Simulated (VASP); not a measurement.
# AgAu3 in VASP: notebook, part 2 of 2

VASP 6.6.1.

**3. Single point, PBEsol (atoms moved at random)**

File INCAR:

```
  PREC = Accurate
  ENCUT = 520
  EDIFF = 1E-6
  ISMEAR = -1
  SIGMA = 0.05
  LREAL = F
  LASPH = T
  NELM = 100
  ALGO = Fast
  ISIF = 2
  LWAVE = F
  LCHARG = F
  GGA = PS
  NBANDS = 30
```

File KPOINTS:

```
regular mesh
0
Gamma
  7 7 7
```

File POSCAR:

```
AgAu3
1.0
    4.1216315400      0.0000000000      0.0000000000
    0.0000000000      4.1216315400      0.0000000000
    0.0000000000      0.0000000000      4.1216315400
Au Ag
3 1
Direct
   -0.0020330000     -0.0056940000      0.5081310000
   -0.0085790000      0.4952720000     -0.0017890000
    0.5014170000     -0.0079580000      0.0016930000
    0.5032690000      0.4925290000      0.4890690000
```

Potentials or basis: VASP PAW PBE potentials, release 64 (Au, Ag).

Started as:

```
$ cat potpaw_PBE.64/Au/POTCAR potpaw_PBE.64/Ag/POTCAR > POTCAR
$ mpirun -np 1 vasp_std > vasp.out
```

OUTCAR:

```text
PREC = Accurate
   ENCUT = 520
   EDIFF = 1E-6
   ISMEAR = -1
   LREAL = F
   LASPH = T
   NELM = 100
   ISIF = 2
   GGA = PS

 ion  position               nearest neighbor table
   1  0.998  0.994  0.508-   2 2.88   3 2.89   2 2.89   4 2.89   4 2.91   3 2.91   3 2.92   4 2.93
                             4 2.94   2 2.94   3 2.94   2 2.95
   2  0.991  0.495  0.998-   4 2.85   3 2.88   1 2.88   1 2.89   3 2.90   4 2.91   4 2.92   3 2.93
                             1 2.94   1 2.95   3 2.95   4 2.98
   3  0.501  0.992  0.002-   2 2.88   4 2.88   4 2.88   1 2.89   2 2.90   1 2.91   1 2.92   2 2.93
                             1 2.94   4 2.95   4 2.95   2 2.95
   4  0.503  0.493  0.489-   2 2.85   3 2.88   3 2.88   1 2.89   1 2.91   2 2.91   2 2.92   1 2.93
                             1 2.94   3 2.95   3 2.95   2 2.98

  LATTYP: Found a simple cubic cell.
 ALAT       =     4.1216315400

  Lattice vectors:

 A1 = (   4.1216315400,   0.0000000000,   0.0000000000)
 A2 = (   0.0000000000,   4.1216315400,   0.0000000000)
 A3 = (   0.0000000000,   0.0000000000,   4.1216315400)

Analysis of symmetry for initial positions (statically):
=====================================================================
 Subroutine PRICEL returns:
 Original cell was already a primitive cell.

[... 170 lines left out ...]

  energy without entropy =      -15.17778360  energy(sigma->0) =      -15.18543301

 E-fermi :   8.4344     XC(G=0): -12.6107

 val. band max:        8.4211614770   @ k =   0.0000   0.0000   0.1429
 cond. band min:       8.4448225360   @ k =  -0.2857   0.0000   0.2857
 fundamental gap:      0.0236610590
 Fermi energy:         8.4344114647

 k-point     1 :       0.0000    0.0000    0.0000
  band No.  band energies     occupation
      1      -0.6141      2.00000
      2       1.9172      2.00000
      3       1.9428      2.00000
      4       1.9451      2.00000
      5       2.1828      2.00000
      6       2.1859      2.00000
[... 781 lines left out ...]
     29      18.4011      0.00000
     30      18.7338      0.00000

 [... further k-points ...]
[... 5 lines left out ...]
  --------------------------------------------------------------------------------------
  -------------------------------------------------------------------------------------
  Total       -2.3906653     -2.3594732     -2.3745102     -0.0115251     -0.0115908     -0.0471357
  in kB      -54.7043498    -53.9905972    -54.3346819     -0.2637240     -0.2652261     -1.0785828
  external PRESSURE =     -54.3432096 kB  Pullay stress =       0.0000000 kB

 VOLUME and BASIS-vectors are now :
 -----------------------------------------------------------------------------
  energy-cutoff  :      520.00
  volume of cell :       70.02
      direct lattice vectors                 reciprocal lattice vectors
     4.121631540  0.000000000  0.000000000     0.242622367  0.000000000  0.000000000
     0.000000000  4.121631540  0.000000000     0.000000000  0.242622367  0.000000000
     0.000000000  0.000000000  4.121631540     0.000000000  0.000000000  0.242622367

 POSITION                                       TOTAL-FORCE (eV/Angst)
 -----------------------------------------------------------------------------------
      4.11325      4.09816      2.09433         0.126780     -0.001791     -0.149652
      4.08627      2.04133      4.11426         0.254980     -0.046235      0.008964
      2.06666      4.08883      0.00698        -0.182736      0.042247     -0.055969
      2.07429      2.03002      2.01576        -0.199025      0.005779      0.196657
 -----------------------------------------------------------------------------------
    total drift:                                0.000050     -0.000063     -0.000266

  FREE ENERGIE OF THE ION-ELECTRON SYSTEM (eV)
  ---------------------------------------------------
  free  energy   TOTEN  =       -15.1930824247 eV

  energy  without entropy=      -15.1777836026  energy(sigma->0) =      -15.18543301
```

OSZICAR:

```text
N       E                     dE             d eps       ncg     rms          rms(c)
DAV:   1     0.285644505244E+03    0.28564E+03   -0.22925E+04 10320   0.144E+03
DAV:   2    -0.954434241394E+01   -0.29519E+03   -0.28131E+03 11150   0.325E+02
DAV:   3    -0.165533985291E+02   -0.70091E+01   -0.69485E+01 11850   0.518E+01
DAV:   4    -0.165904503267E+02   -0.37052E-01   -0.37045E-01 11052   0.388E+00
DAV:   5    -0.165907948609E+02   -0.34453E-03   -0.34453E-03 12018   0.411E-01    0.154E+01
RMM:   6    -0.152669667428E+02    0.13238E+01   -0.30958E+00 10321   0.109E+01    0.957E+00
RMM:   7    -0.152047408832E+02    0.62226E-01   -0.29765E-01 10577   0.325E+00    0.502E+00
RMM:   8    -0.151941363817E+02    0.10605E-01   -0.40214E-02 10650   0.134E+00    0.816E-01
RMM:   9    -0.151930405413E+02    0.10958E-02   -0.46396E-03 11064   0.426E-01    0.114E-01
RMM:  10    -0.151931004527E+02   -0.59911E-04   -0.82067E-04 11148   0.155E-01    0.127E-01
RMM:  11    -0.151930886413E+02    0.11811E-04   -0.28049E-04 10985   0.106E-01    0.551E-02
RMM:  12    -0.151930824516E+02    0.61897E-05   -0.26489E-05 11315   0.317E-02    0.126E-02
RMM:  13    -0.151930824247E+02    0.26953E-07   -0.57206E-06  9382   0.122E-02
   1 F= -.15193082E+02 E0= -.15185433E+02  d E =-.152988E-01
```

stdout:

```text
POSCAR found type information on POSCAR AuAg
 POSCAR found :  2 types and       4 ions
 scaLAPACK will be used
 -----------------------------------------------------------------------------
|                                                                             |
|                                                                             |
|     You enforced a specific xc type in the INCAR file but a different       |
|     I HOPE YOU KNOW WHAT YOU ARE DOING!                                     |
|                                                                             |
 -----------------------------------------------------------------------------

 LDA part: xc-table for (Slater+PW92), standard interpolation
 POSCAR, INCAR and KPOINTS ok, starting setup
 FFT: planning ... GRIDC
 FFT: planning ... GRID_SOFT
 FFT: planning ... GRID
 WAVECAR not read
 entering main loop
```

Run time: 4.9 min. Hardware: 1 thread of AMD EPYC 9R45 (Zen 5), shared host; peak memory 0.37 GiB.

Results:

```
Free energy            : -15.1931 eV
Pressure               : -5.4 GPa
Largest force          : 0.280 eV/Å
Band gap on the k mesh : zero (band 22 reaches 9.76 eV, above the bottom of band 23 at 8.33 eV)
```

Forces in eV/Å, atoms in the order of the input:
```
Au   0.127 -0.002 -0.150
Au   0.255 -0.046  0.009
Au  -0.183  0.042 -0.056
Ag  -0.199  0.006  0.197
```

Caveat: the cell differs from its parent crystal (atoms moved at random); the PAW data sets were made with another functional, which shifts forces and pressure a little; spin-orbit coupling is left out, which moves the levels of the heavy elements.
